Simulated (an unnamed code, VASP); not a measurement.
# Al2O3 (R-3c): VASP beside the unnamed code, part 2 of 3

Wanted: the spread between two codes on one cell, functional and k mesh. Of the first pair: The structure shown is the start of the unnamed-code relaxation below; VASP solves that cell, so the two are compared at the walk's first step.

VASP 6.6.1 and the unnamed code.

So far: The structure; the unnamed code: relaxation, PBE0 form with 30.2 % exact exchange.

## 3. VASP: single point, PBE0 form with 30.2 % exact exchange, start cell, pair 1

Level of this step: PBE0 form with an exact-exchange share of 0.302; plane waves and PAW (Al, O) (VASP).

The same cell, functional and mesh now go to VASP, with its own data sets.

Lines of VASP's logs that name or quote its potential files are left out.

The run reads the wave functions of an earlier VASP run, which isn't shown here.

INCAR reads:

```
SYSTEM = Al2O3
PREC = Accurate
ENCUT = 520
EDIFF = 1E-06
NELM = 100
ISMEAR = 0
SIGMA = 0.01
LREAL = Auto
ALGO = Normal
LHFCALC = .TRUE.
AEXX = 0.302
GGA = PE
LASPH = .TRUE.
NBANDS = 93
PRECFOCK = Fast
LORBIT = 11
LWAVE = .FALSE.
LCHARG = .FALSE.
ISIF = 2
```

POSCAR reads:

```
Al2O3
1.0
    4.8085600700      0.0000000000      0.0000000000
   -2.4042800350      4.1643351750      0.0000000000
    0.0000000000      0.0000000000     13.1248717600
Al O
12 18
Direct
    0.0000000000      0.0000000000      0.6478539490
    0.3333065043      0.6666130086      0.3145173588
    0.6665950154      0.3333065043      0.9811905393
    0.0000000000      0.0000000000      0.8521226115
    0.3333065043      0.6666130086      0.5187860213
    0.6665950154      0.3333065043      0.1854494310
    0.0000000000      0.0000000000      0.1478871592
    0.3333065043      0.6666130086      0.8145603397
    0.6665950154      0.3333065043      0.4812237495
    0.0000000000      0.0000000000      0.3521558217
    0.3333065043      0.6666130086      0.0188192315
    0.6665950154      0.3333065043      0.6854924120
    0.0271857575      0.6666130086      0.4166897856
    0.3604742685      0.3333065043      0.0833531954
    0.6937627796      0.0000000000      0.7500263759
    0.0271604706      0.3604416880      0.9166565754
    0.3604489817      0.0271351837      0.5833199851
    0.6937554860      0.6937481924      0.2499833949
    0.3061460337      0.3061713206      0.7500263759
    0.6394525381      0.9727843293      0.4166897856
    0.9727410491      0.6394778249      0.0833531954
    0.9999927064      0.6937481924      0.7500263759
    0.3332812175      0.3604416880      0.4166897856
    0.6665697285      0.0271351837      0.0833531954
    0.0000252869      0.3061713206      0.2499833949
    0.3333317912      0.9727843293      0.9166565754
    0.6666203023      0.6394778249      0.5833199851
    0.3061207469      0.0000000000      0.2499833949
    0.6394272512      0.6666130086      0.9166565754
    0.9727157623      0.3333065043      0.5833199851
```

KPOINTS reads:

```
Automatic mesh
0
Gamma
2 2 1
0 0 0
```

PAW data sets: Al and O (PBE family, release 64).

Run with:

```console
$ export OMP_NUM_THREADS=3
$ mpirun -np 1 vasp_std
```

Numbers of over 12 decimals in the logs are rounded to 6 here.

What it wrote:

```text
[banner, memory and clock lines left out]
running    1 mpi-ranks, on    1 nodes
 distrk:  each k-point on    1 cores,    1 groups
 distr:  one band on    1 cores,    1 groups
 Offloading initialized ...    1 GPUs detected
 POSCAR found type information on POSCAR AlO
 POSCAR found :  2 types and      30 ions
 LDA part: xc-table for (Slater+PW92), standard interpolation
 found WAVECAR, reading the header
 POSCAR, INCAR and KPOINTS ok, starting setup
 FFT: planning ... GRIDC
 FFT: planning ... GRID_SOFT
 FFT: planning ... GRID
 reading WAVECAR
 the WAVECAR file was read successfully
 initial charge from wavefunction
 entering main loop
       N       E                     dE             d eps       ncg     rms          rms(c)
DAV:   1    -0.297328327454E+03   -0.29733E+03   -0.92772E+00   952   0.103E+01    0.330E+01
DAV:   2    -0.297439105761E+03   -0.11078E+00   -0.30010E-01  1000   0.176E+00    0.256E+01
DAV:   3    -0.297421384123E+03    0.17722E-01   -0.13868E-02   843   0.392E-01    0.163E+01
DAV:   4    -0.297415698947E+03    0.56852E-02   -0.51636E-03   851   0.222E-01    0.992E+00
DAV:   5    -0.297413972263E+03    0.17267E-02   -0.83015E-04   849   0.101E-01    0.593E+00
DAV:   6    -0.297413328643E+03    0.64362E-03   -0.23310E-04   844   0.691E-02    0.351E+00
DAV:   7    -0.297413120847E+03    0.20780E-03   -0.93036E-05   836   0.444E-02    0.205E+00
DAV:   8    -0.297413054160E+03    0.66687E-04   -0.25194E-05   849   0.220E-02    0.119E+00
DAV:   9    -0.297413032637E+03    0.21524E-04   -0.85462E-06   854   0.116E-02    0.689E-01
DAV:  10    -0.297413026264E+03    0.63725E-05   -0.29283E-06   660   0.683E-03    0.400E-01
DAV:  11    -0.297413024614E+03    0.16499E-05   -0.11316E-06   561   0.474E-03    0.234E-01
DAV:  12    -0.297413024375E+03    0.23982E-06   -0.42778E-07   473   0.296E-03
   1 F= -.29741302E+03 E0= -.29741302E+03  d E =-.324253E-32
```

Parts of OUTCAR (step 3):

```text
ion  position               nearest neighbor table
   1  0.000  0.000  0.648-  17 1.87  27 1.87  30 1.87  19 1.99  15 1.99  22 1.99   4 2.68  12 2.82
                            12 2.82  12 2.82   5 3.25   5 3.25   5 3.25
   2  0.333  0.667  0.315-  25 1.87  18 1.87  28 1.87  13 1.99  23 1.99  20 1.99   5 2.68  10 2.82
                            10 2.82  10 2.82   6 3.25   6 3.25   6 3.25
   3  0.667  0.333  0.981-  29 1.87  26 1.87  16 1.87  14 1.99  21 1.99  24 1.99   6 2.68  11 2.82
                            11 2.82  11 2.82   4 3.25   4 3.25   4 3.25
   4  0.000  0.000  0.852-  16 1.87  26 1.87  29 1.87  19 1.99  15 1.99  22 1.99   1 2.68   8 2.82
                             8 2.82   8 2.82   3 3.25   3 3.25   3 3.25
   5  0.333  0.667  0.519-  27 1.87  17 1.87  30 1.87  13 1.99  23 1.99  20 1.99   2 2.68   9 2.82
                             9 2.82   9 2.82   1 3.25   1 3.25   1 3.25
   6  0.667  0.333  0.185-  18 1.87  28 1.87  25 1.87  14 1.99  21 1.99  24 1.99   3 2.68   7 2.82
                             7 2.82   7 2.82   2 3.25   2 3.25   2 3.25
   7  0.000  0.000  0.148-  14 1.87  21 1.87  24 1.87  28 1.99  25 1.99  18 1.99  10 2.68   6 2.82
                             6 2.82   6 2.82  11 3.25  11 3.25  11 3.25
   8  0.333  0.667  0.815-  19 1.87  22 1.87  15 1.87  29 1.99  16 1.99  26 1.99  11 2.68   4 2.82
                             4 2.82   4 2.82  12 3.25  12 3.25  12 3.25
   9  0.667  0.333  0.481-  23 1.87  20 1.87  13 1.87  30 1.99  17 1.99  27 1.99  12 2.68   5 2.82
                             5 2.82   5 2.82  10 3.25  10 3.25  10 3.25
  10  0.000  0.000  0.352-  23 1.87  20 1.87  13 1.87  28 1.99  25 1.99  18 1.99   7 2.68   2 2.82
                             2 2.82   2 2.82   9 3.25   9 3.25   9 3.25
  11  0.333  0.667  0.019-  14 1.87  24 1.87  21 1.87  29 1.99  16 1.99  26 1.99   8 2.68   3 2.82
                             3 2.82   3 2.82   7 3.25   7 3.25   7 3.25
  12  0.667  0.333  0.685-  19 1.87  15 1.87  22 1.87  30 1.99  17 1.99  27 1.99   9 2.68   1 2.82
                             1 2.82   1 2.82   8 3.25   8 3.25   8 3.25
  13  0.027  0.667  0.417-   9 1.87  10 1.87   5 1.99   2 1.99
  14  0.360  0.333  0.083-   7 1.87  11 1.87   6 1.99   3 1.99
  15  0.694  0.000  0.750-  12 1.87   8 1.87   4 1.99   1 1.99
  16  0.027  0.360  0.917-   4 1.87   3 1.87   8 1.99  11 1.99
  17  0.360  0.027  0.583-   1 1.87   5 1.87   9 1.99  12 1.99
  18  0.694  0.694  0.250-   6 1.87   2 1.87   7 1.99  10 1.99
  19  0.306  0.306  0.750-   8 1.87  12 1.87   4 1.99   1 1.99
  20  0.639  0.973  0.417-  10 1.87   9 1.87   5 1.99   2 1.99
  21  0.973  0.639  0.083-   7 1.87  11 1.87   6 1.99   3 1.99
  22  1.000  0.694  0.750-   8 1.87  12 1.87   4 1.99   1 1.99
  23  0.333  0.360  0.417-  10 1.87   9 1.87   5 1.99   2 1.99
  24  0.667  0.027  0.083-  11 1.87   7 1.87   6 1.99   3 1.99
  25  0.000  0.306  0.250-   2 1.87   6 1.87   7 1.99  10 1.99
  26  0.333  0.973  0.917-   3 1.87   4 1.87   8 1.99  11 1.99
  27  0.667  0.639  0.583-   5 1.87   1 1.87   9 1.99  12 1.99
  28  0.306  0.000  0.250-   6 1.87   2 1.87   7 1.99  10 1.99
  29  0.639  0.667  0.917-   3 1.87   4 1.87   8 1.99  11 1.99
  30  0.973  0.333  0.583-   5 1.87   1 1.87   9 1.99  12 1.99

  LATTYP: Found a hexagonal cell.
 ALAT       =     4.8085600700
 C/A-ratio  =     2.7294806697

 Subroutine GETGRP returns: Found  1 space group operations
 (whereof  1 operations were pure point group operations)

The static configuration has the point symmetry C_1 .

 Found      4 irreducible k-points:

   k-points           NKPTS =      4   k-points in BZ     NKDIM =      4   number of bands    NBANDS=     93

   dimension x,y,z NGX =    36 NGY =   36 NGZ =   98
   dimension x,y,z NGXF=    72 NGYF=   72 NGZF=  196

   ENCUT  =  520.0 eV  38.22 Ry    6.18 a.u.   8.94  8.94 24.40*2*pi/ulx,y,z

   NELECT =     144.0000    total number of electrons

 k-points in reciprocal lattice and weights: Automatic mesh
   0.00000000  0.00000000  0.00000000       0.250
   0.50000000  0.00000000  0.00000000       0.250
   0.00000000  0.50000000  0.00000000       0.250
   0.50000000  0.50000000  0.00000000       0.250

  exchange ACFDT corr.  =         0.00000000  see jH, gK, PRB 81, 115126

 average (electrostatic) potential at core
       1 -66.7699       2 -66.7683       3 -66.7684       4 -66.7670       5 -66.7658
       6 -66.7656       7 -66.7664       8 -66.7648       9 -66.7658      10 -66.7693
      11 -66.7685      12 -66.7680      13 -59.4333      14 -59.4347      15 -59.4331
      16 -59.4337      17 -59.4339      18 -59.4336      19 -59.4354      20 -59.4335
      21 -59.4335      22 -59.4335      23 -59.4348      24 -59.4334      25 -59.4340
      26 -59.4336      27 -59.4344      28 -59.4341      29 -59.4342      30 -59.4333

 E-fermi :   3.8539

 k-point     1 :       0.0000    0.0000    0.0000
  band No.  band energies     occupation
    ...
     68       3.5386      2.00000
     69       3.5388      2.00000
     70       3.7006      2.00000
     71       3.7008      2.00000
     72       3.7713      2.00000
     73      12.7814      0.00000
     74      14.4013      0.00000
     75      14.4014      0.00000
     76      15.9198      0.00000
     77      15.9264      0.00000
    ...

 k-point     2 :       0.5000    0.0000    0.0000
  band No.  band energies     occupation
    ...
     68       3.3129      2.00000
     69       3.3133      2.00000
     70       3.4073      2.00000
     71       3.4074      2.00000
     72       3.4540      2.00000
     73      16.0059      0.00000
     74      16.0066      0.00000
     75      16.2244      0.00000
     76      16.2249      0.00000
     77      16.5041      0.00000
    ...

 k-point     3 :       0.0000    0.5000    0.0000
  band No.  band energies     occupation
    ...
     68       3.3129      2.00000
     69       3.3133      2.00000
     70       3.4073      2.00000
     71       3.4074      2.00000
     72       3.4535      2.00000
     73      16.0064      0.00000
     74      16.0071      0.00000
     75      16.2243      0.00000
     76      16.2246      0.00000
     77      16.5043      0.00000
    ...

  Total      -16.6410843    -16.6288013    -16.1961023      0.0130468      0.0043749     -0.0005305
  in kB     -101.4463468   -101.3714676    -98.7336749      0.0795350      0.0266703     -0.0032341
  external PRESSURE =    -100.5171631 kB  Pullay stress =       0.0000000 kB

  energy-cutoff  :      520.00
  volume of cell :      262.82
      direct lattice vectors                 reciprocal lattice vectors
     4.808560070  0.000000000  0.000000000     0.207962464  0.120067185 -0.000000000
    -2.404280035  4.164335175  0.000000000     0.000000000  0.240134369  0.000000000
     0.000000000  0.000000000 13.124871760     0.000000000 -0.000000000  0.076191221

 POSITION                                       TOTAL-FORCE (eV/Angst)
 -----------------------------------------------------------------------------------
      0.00000      0.00000      8.50300        -0.004240     -0.001667      0.020495
     -0.00000      2.77600      4.12800        -0.001663      0.003338      0.016089
      2.40400      1.38800     12.87800         0.004573     -0.001143      0.020243
      0.00000      0.00000     11.18400        -0.000810     -0.004112     -0.017962
     -0.00000      2.77600      6.80900        -0.004280      0.001599     -0.019473
      2.40400      1.38800      2.43400         0.002941     -0.000270     -0.014162
      0.00000      0.00000      1.94100        -0.004119     -0.001961      0.018165
     -0.00000      2.77600     10.69100        -0.001002      0.001967      0.015414
      2.40400      1.38800      6.31600         0.004861     -0.000884      0.019440
      0.00000      0.00000      4.62200        -0.000995     -0.004171     -0.020744
     -0.00000      2.77600      0.24700        -0.003944      0.001831     -0.020348
      2.40400      1.38800      8.99700         0.004167      0.000219     -0.016448
     -1.47200      2.77600      5.46900         0.028778      0.002567     -0.003331
      0.93200      1.38800      1.09400         0.031695      0.000595     -0.009732
      3.33600      0.00000      9.84400         0.045601     -0.001657     -0.005823
     -0.73600      1.50100     12.03100         0.012498      0.031571      0.011680
      1.66800      0.11300      7.65600         0.015425      0.030764      0.002151
      1.66800      2.88900      3.28100         0.019851      0.039955      0.007548
      0.73600      1.27500      9.84400        -0.018692     -0.038696     -0.007718
      0.73600      4.05100      5.46900        -0.014623     -0.029491     -0.003315
      3.14000      2.66300      1.09400        -0.011474     -0.030609     -0.010957
      3.14056      2.88900      9.84400        -0.026822      0.039384     -0.006382
      0.73600      1.50100      5.46900        -0.016508      0.030919     -0.000565
      3.14000      0.11300      1.09400        -0.013086      0.029814     -0.006696
     -0.73600      1.27500      3.28100         0.015614     -0.037063      0.003919
     -0.73600      4.05100     12.03100         0.013822     -0.028713      0.008308
      1.66800      2.66300      7.65600         0.018028     -0.029196      0.002839
      1.47200      0.00000      3.28100        -0.037238     -0.004223      0.007332
      1.47200      2.77600     12.03100        -0.030642      0.000845      0.007747
      3.87600      1.38800      7.65600        -0.027714     -0.001512      0.002285
 -----------------------------------------------------------------------------------
    total drift:                                0.002154      0.002104     -0.000892

  FREE ENERGIE OF THE ION-ELECTRON SYSTEM (eV)
  ---------------------------------------------------
  free  energy   TOTEN  =      -297.4130243746 eV

  energy  without entropy=     -297.4130243746  energy(sigma->0) =     -297.41302437

 total charge
# of ion       s       p       d       tot
------------------------------------------
    1        0.355   0.394   0.000   0.749
    2        0.355   0.394   0.000   0.749
    3        0.355   0.394   0.000   0.749
    4        0.355   0.394   0.000   0.749
    5        0.355   0.394   0.000   0.749
    6        0.355   0.394   0.000   0.749
    7        0.355   0.394   0.000   0.749
    8        0.355   0.394   0.000   0.749
    9        0.355   0.394   0.000   0.749
   10        0.355   0.394   0.000   0.749
   11        0.355   0.394   0.000   0.749
   12        0.355   0.394   0.000   0.749
   13        1.552   3.655   0.000   5.207
   14        1.552   3.655   0.000   5.207
   15        1.552   3.655   0.000   5.207
   16        1.552   3.655   0.000   5.207
   17        1.552   3.655   0.000   5.207
   18        1.552   3.655   0.000   5.207
   19        1.552   3.655   0.000   5.207
   20        1.552   3.655   0.000   5.207
   21        1.552   3.655   0.000   5.207
   22        1.552   3.655   0.000   5.207
   23        1.552   3.655   0.000   5.207
   24        1.552   3.655   0.000   5.207
   25        1.552   3.655   0.000   5.207
   26        1.552   3.655   0.000   5.207
   27        1.552   3.655   0.000   5.207
   28        1.552   3.655   0.000   5.207
   29        1.552   3.655   0.000   5.207
   30        1.552   3.655   0.000   5.207
--------------------------------------------------
tot         32.198  70.513   0.000 102.711

[... 1 further part left out ...]
```

The run ends at a pressure of -10.05 GPa, with forces up to 0.048 eV/Å.

## 4. Side by side

Known differences besides the potentials themselves: exact exchange at q = 0 is treated differently, which shows on coarse meshes; VASP keeps PBE cores, the unnamed code makes them for the functional; fixed occupations in the unnamed code, narrow Gaussian smearing in VASP; the cutoff is 420 eV in the unnamed code and 520 eV in VASP (PREC = Accurate, projectors in real space); VASP takes a coarser grid for exact exchange (PRECFOCK = Fast). Total energies have different zeros and are not compared.

The largest component of a force difference here is 19 meV/Å. VASP's last cycles still show a density residual of 2e-02, so its state may not be settled.

[end of part 2 of 3]

[Lines on the potential files, build, host, timing and source positions are cut from VASP's logs without a mark.]

[Logs are printed without paths, hosts, clocks, repeated set-up lines and the standing remarks that a program may print on its own settings, such as how far it seeks lower states.]

[Hosts, paths, dates, database ids (printed as entryN), source tags and the programs' standing remarks are cut or masked in the printed files.]

[VASP runs that did not converge can be left out without a line of their own.]
